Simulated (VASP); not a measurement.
# Bi2Se3 (Paraguanajuatite) (R-3m) in VASP: single point with LDA

Aim: the single point of Bi2Se3 (Paraguanajuatite) with LDA.

Everything below comes from runs of VASP 6.6.1. Logs are shortened: lines on timing, memory, paths and dates and some standing lists are left out, and cuts for length are marked.

### 1 The cell of the first run

Symmetry: R-3m, No. 166, trigonal system. The conventional cell has a = 4.143 Å, b = 4.143 Å, c = 28.636 Å, α = 90.00°, β = 90.00°, γ = 120.00°. Bi (site symmetry 3m) has 6 Se at 2.85 to 3.07 Å within 3.8 Å. Se (site symmetry 3m) has 3 Bi at 2.85 Å and 3 Se at 3.52 Å within 3.8 Å. Se (site symmetry -3m) has 6 Bi at 3.07 Å within 4.0 Å.

### 2 Single point, LDA

INCAR

```
  PREC = Accurate
  ENCUT = 520
  EDIFF = 1E-6
  ISMEAR = -1
  SIGMA = 0.02
  LREAL = False
  LASPH = True
  NELM = 80
  ALGO = Normal
  ISIF = 2
  LWAVE = False
  LCHARG = False
  NBANDS = 32
```

KPOINTS

```
regular mesh
0
Gamma
  6 6 6
```

POSCAR

```
Bi2Se3
1.0
    2.0715000000      1.1959810826      9.5453333333
   -2.0715000000      1.1959810826      9.5453333333
    0.0000000000     -2.3919621653      9.5453333333
Bi Se
2 3
Direct
    0.5992000000      0.5992000000      0.5992000000
    0.4008000000      0.4008000000      0.4008000000
    0.7883000000      0.7883000000      0.7883000000
    0.2117000000      0.2117000000      0.2117000000
    0.0000000000      0.0000000000      0.0000000000
```

Potentials or basis: VASP PAW LDA potentials, release 64 (Bi_d, Se).

On the command line:

```sh
> cat potpaw_LDA.64/Bi_d/POTCAR potpaw_LDA.64/Se/POTCAR > POTCAR
> mpirun -np 1 vasp_std > vasp.out
```

OUTCAR:

```text
PREC = Accurate
   ENCUT = 520
   EDIFF = 1E-6
   ISMEAR = -1
   LREAL = False
   LASPH = True
   NELM = 80
   ISIF = 2

 ion  position               nearest neighbor table
   1  0.599  0.599  0.599-   4 2.85   4 2.85   4 2.85   5 3.07   5 3.07   5 3.07
   2  0.401  0.401  0.401-   3 2.85   3 2.85   3 2.85   5 3.07   5 3.07   5 3.07
   3  0.788  0.788  0.788-   2 2.85   2 2.85   2 2.85
   4  0.212  0.212  0.212-   1 2.85   1 2.85   1 2.85
   5  0.000  0.000  0.000-   1 3.07   1 3.07   2 3.07   2 3.07   1 3.07   2 3.07

  LATTYP: Found a trigonal (rhomboedric) cell.
 ALAT       =     9.8404710987
 COS(alpha) =     0.9113725833

  Lattice vectors:

 A1 = (   2.0715000000,   1.1959810826,   9.5453333333)
 A2 = (  -2.0715000000,   1.1959810826,   9.5453333333)
 A3 = (   0.0000000000,  -2.3919621653,   9.5453333333)

Analysis of symmetry for initial positions (statically):
=====================================================================
 Subroutine PRICEL returns:
 Original cell was already a primitive cell.

 Routine SETGRP: Setting up the symmetry group for a
 trigonal (rhombohedral) supercell.

 Subroutine GETGRP returns: Found 12 space group operations
 (whereof 12 operations were pure point group operations)
 out of a pool of 12 trial point group operations.

The static configuration has the point symmetry D_3d.

Analysis of symmetry for dynamics (positions and initial velocities):
=====================================================================
 Subroutine PRICEL returns:
 Original cell was already a primitive cell.

 Routine SETGRP: Setting up the symmetry group for a
 trigonal (rhombohedral) supercell.

 Subroutine GETGRP returns: Found 12 space group operations
 (whereof 12 operations were pure point group operations)
 out of a pool of 12 trial point group operations.

The dynamic configuration has the point symmetry D_3d.

 Subroutine INISYM returns: Found 12 space group operations
 (whereof 12 operations are pure point group operations),
 and found     1 'primitive' translations

----------------------------------------------------------------------------------------

                                     Primitive cell

  volume of cell :     141.8899

  direct lattice vectors                    reciprocal lattice vectors
     2.071500000  1.195981083  9.545333333     0.241370987  0.139355604  0.034921078
    -2.071500000  1.195981083  9.545333333    -0.241370987  0.139355604  0.034921078
     0.000000000 -2.391962165  9.545333333     0.000000000 -0.278711209  0.034921078

  length of vectors
     9.840471099  9.840471099  9.840471099     0.280890405  0.280890405  0.280890405

  position of ions in fractional coordinates (direct lattice)
     0.599200000  0.599200000  0.599200000
     0.400800000  0.400800000  0.400800000
     0.788300000  0.788300000  0.788300000
     0.211700000  0.211700000  0.211700000
     0.000000000  0.000000000  0.000000000

  ion indices of the primitive-cell ions
   primitive index   ion index
                 1           1
                 2           2
                 3           3
                 4           4
                 5           5

----------------------------------------------------------------------------------------

 KPOINTS: regular mesh

Automatic generation of k-mesh.
 Grid dimensions read from file:
 generate k-points for:    6    6    6

 Generating k-lattice:

  Cartesian coordinates                     Fractional coordinates (reciprocal lattice)
     0.040228498  0.023225934  0.005820180     0.166666667 -0.000000000  0.000000000
    -0.040228498  0.023225934  0.005820180    -0.000000000  0.166666667  0.000000000
     0.000000000 -0.046451868  0.005820180     0.000000000  0.000000000  0.166666667

  Length of vectors
     0.046815068  0.046815068  0.046815068

  Shift w.r.t. Gamma in fractional coordinates (k-lattice)
     0.000000000  0.000000000  0.000000000

 Subroutine IBZKPT returns following result:
 ===========================================

 Found     32 irreducible k-points:

 Following reciprocal coordinates:
            Coordinates               Weight
  0.000000  0.000000  0.000000      1.000000
  0.166667  0.000000 -0.000000      6.000000
  0.333333 -0.000000 -0.000000      6.000000
  0.500000  0.000000 -0.000000      3.000000
  0.166667  0.166667 -0.000000      6.000000
  0.333333  0.166667 -0.000000     12.000000
[... 16 lines left out ...]
  0.500000  0.500000  0.166667      6.000000
 -0.333333  0.500000  0.166667     12.000000
 [... further k-points ...]
   k-points           NKPTS =     32   k-points in BZ     NKDIM =     32   number of bands    NBANDS=     32
   number of dos      NEDOS =    301   number of ions     NIONS =      5
   total plane-waves  NPLWV = 512000
   dimension x,y,z NGX =    80 NGY =   80 NGZ =   80
   dimension x,y,z NGXF=   160 NGYF=  160 NGZF=  160
   ions per type =               2   3
   NGX,Y,Z   is equivalent  to a cutoff of  13.52, 13.52, 13.52 a.u.
   NGXF,Y,Z  is equivalent  to a cutoff of  27.03, 27.03, 27.03 a.u.
 SYSTEM =  unknown system
   PREC   = accura    normal or accurate (medium, high low for compatibility)
   ISTART =      0    job   : 0-new  1-cont  2-samecut
   ICHARG =      2    charge: 1-file 2-atom 10-const
   ISPIN  =      1    spin polarized calculation?
   LNONCOLLINEAR =      F non collinear calculations
   LSORBIT =      F    spin-orbit coupling
   LASPH  =      T    aspherical Exc in radial PAW
   ENCUT  =  520.0 eV  38.22 Ry    6.18 a.u.  18.30 18.30 18.30*2*pi/ulx,y,z
   NELM   =     80;   NELMIN=  2; NELMDL= -5     # of ELM steps
   EDIFF  = 0.1E-05   stopping-criterion for ELM
   LREAL  =      F    real-space projection
   EDIFFG = 0.1E-04   stopping-criterion for IOM
   NSW    =      0    number of steps for IOM
   IBRION =     -1    ionic relax: 0-MD 1-quasi-New 2-CG
   NFREE  =      0    steps in history (QN), initial steepest desc. (CG)
   ISIF   =      2    stress and relaxation
   ISYM   =      2    0-nonsym 1-usesym 2-fastsym
   POTIM  = 0.5000    time-step for ionic-motion
   TEBEG  =    0.0;   TEEND  =   0.0 temperature during run
   PSTRESS=    0.0 pullay stress
   NELECT =      48.0000    total number of electrons
   NUPDOWN=      -1.0000    fix difference up-down
   EMIN   =  10.00;   EMAX   =-10.00  energy-range for DOS
   EFERMI =   0.00;   METHOD = LEGACY
   ISMEAR =    -1;   SIGMA  =   0.02  broadening in eV -4-tet -1-fermi 0-gaus
   EFERMI_NEDOS =   21; number of points for ismear=-14 and -15
   IALGO  =     38    algorithm
   IMIX   =      4    mixing-type and parameters
     AMIX     =   0.40;   BMIX     =  1.00
     AMIX_MAG =   1.60;   BMIX_MAG =  1.00
  volume/ion in A,a.u.               =      28.38       191.50
  Fermi-wavevector in a.u.,A,eV,Ry     =   1.140700  2.155610 17.703848  1.301196
  Thomas-Fermi vector in A             =   2.277401
   LORBIT       =      0    0 simple, 1 ext, 2 COOP (PROOUT), +10 PAW based schemes
   GGA     = CA    functional components
   LHFCALC =     F    Hartree Fock is set to
   AEXX    =    0.0000 exact exchange contribution
   IVDW    =     0    specifies the selected vdW correction
   LEPSILON=     F    determine dielectric tensor
   LRPA    =     F    only Hartree local field effects (RPA)
 non-spin polarized calculation
  energy-cutoff  :      520.00
  volume of cell :      141.89
 maximum number of plane-waves:      3848
 NGX is ok and might be reduce to    80
   NGX = 37   NGY = 37   NGZ = 37

 number of electron      47.9999997 magnetization

 Free energy of the ion-electron system (eV)
  ---------------------------------------------------
  ext. energy  EPLUGINS =         0.00000000
  ---------------------------------------------------
  free energy    TOTEN  =       -23.39883004 eV

  energy without entropy =      -23.39872417  energy(sigma->0) =      -23.39877711

 E-fermi :   4.8964     XC(G=0):  -9.7993

 val. band max:        4.8483646482   @ k =   0.0000   0.0000   0.0000
 cond. band min:       4.9445244991   @ k =   0.0000   0.0000   0.0000
 fundamental gap:      0.0961598509
 Fermi energy:         4.8964444005

 k-point     1 :       0.0000    0.0000    0.0000
  band No.  band energies     occupation
      1     -18.2054      2.00000
      2     -18.2054      2.00000
      3     -18.2035      2.00000
      4     -18.2035      2.00000
      5     -18.1907      2.00000
      6     -18.1880      2.00000
[... 24 lines left out ...]
     31      10.6197      0.00000
     32      11.7763      0.00000

 k-point     2 :       0.1667    0.0000   -0.0000
  band No.  band energies     occupation
      1     -18.2098      2.00000
      2     -18.2071      2.00000
      3     -18.1997      2.00000
      4     -18.1978      2.00000
      5     -18.1876      2.00000
      6     -18.1849      2.00000
[... 24 lines left out ...]
     31       9.8890      0.00000
     32      10.7732      0.00000

 k-point     3 :       0.3333   -0.0000   -0.0000
  band No.  band energies     occupation
      1     -18.2205      2.00000
      2     -18.2159      2.00000
      3     -18.1928      2.00000
      4     -18.1922      2.00000
      5     -18.1899      2.00000
      6     -18.1877      2.00000
[... 24 lines left out ...]
     31       9.2675      0.00000
     32      11.2240      0.00000

 k-point     4 :       0.5000    0.0000   -0.0000
  band No.  band energies     occupation
      1     -18.2263      2.00000
      2     -18.2208      2.00000
      3     -18.1949      2.00000
      4     -18.1924      2.00000
      5     -18.1902      2.00000
      6     -18.1881      2.00000
[... 654 lines left out ...]
     31       9.3688      0.00000
     32      11.6328      0.00000

 k-point    23 :       0.5000    0.5000    0.1667
  band No.  band energies     occupation
      1     -18.2203      2.00000
      2     -18.2160      2.00000
      3     -18.1929      2.00000
      4     -18.1922      2.00000
      5     -18.1899      2.00000
      6     -18.1878      2.00000
[... 24 lines left out ...]
     31       9.1937      0.00000
     32      10.9949      0.00000

 k-point    24 :      -0.3333    0.5000    0.1667
  band No.  band energies     occupation
      1     -18.2193      2.00000
      2     -18.2153      2.00000
      3     -18.1971      2.00000
      4     -18.1921      2.00000
      5     -18.1903      2.00000
      6     -18.1868      2.00000
[... 24 lines left out ...]
     31       9.7126      0.00000
     32      11.2338      0.00000

 [... further k-points ...]
[... 5 lines left out ...]
  --------------------------------------------------------------------------------------
  -------------------------------------------------------------------------------------
  Total       -1.4613590     -1.4613590     -1.5514586      0.0000000      0.0000000     -0.0000000
  in kB      -16.5012141    -16.5012141    -17.5185914      0.0000000      0.0000000     -0.0000000
  external PRESSURE =     -16.8403398 kB  Pullay stress =       0.0000000 kB

 VOLUME and BASIS-vectors are now :
 -----------------------------------------------------------------------------
  energy-cutoff  :      520.00
  volume of cell :      141.89
      direct lattice vectors                 reciprocal lattice vectors
     2.071500000  1.195981083  9.545333333     0.241370987  0.139355604  0.034921078
    -2.071500000  1.195981083  9.545333333    -0.241370987  0.139355604  0.034921078
     0.000000000 -2.391962165  9.545333333     0.000000000 -0.278711209  0.034921078

 POSITION                                       TOTAL-FORCE (eV/Angst)
 -----------------------------------------------------------------------------------
      0.00000     -0.00000     17.15869         0.000000     -0.000000      0.161842
      0.00000     -0.00000     11.47731         0.000000      0.000000     -0.161842
      0.00000     -0.00000     22.57376         0.000000     -0.000000      0.038469
      0.00000     -0.00000      6.06224         0.000000      0.000000     -0.038469
      0.00000      0.00000      0.00000         0.000000      0.000000      0.000000
 -----------------------------------------------------------------------------------
    total drift:                                0.000000      0.000000     -0.000000

  FREE ENERGIE OF THE ION-ELECTRON SYSTEM (eV)
  ---------------------------------------------------
  free  energy   TOTEN  =       -23.3988300367 eV

  energy  without entropy=      -23.3987241735  energy(sigma->0) =      -23.39877711
```

Run time: 11 min. Hardware: 1 thread of AMD EPYC 9R45 (Zen 5), shared host; peak memory 0.7 GiB.

Results:

- Free energy: -23.3988 eV
- Pressure: -1.7 GPa
- Largest force: 0.162 eV/Å
- Band gap on the k mesh: 0.10 eV, direct

Forces in eV/Å, atoms in the order of the input:
```
Bi   0.000  0.000  0.162
Bi   0.000  0.000 -0.162
Se   0.000  0.000  0.038
Se   0.000  0.000 -0.038
Se   0.000  0.000  0.000
```

Stress tensor (GPa, compression positive):
```
-1.65  0.00  0.00
 0.00 -1.65  0.00
 0.00  0.00 -1.75
```

Caveat: spin-orbit coupling is left out, which moves the levels of the heavy elements. A k mesh can miss the band edges.
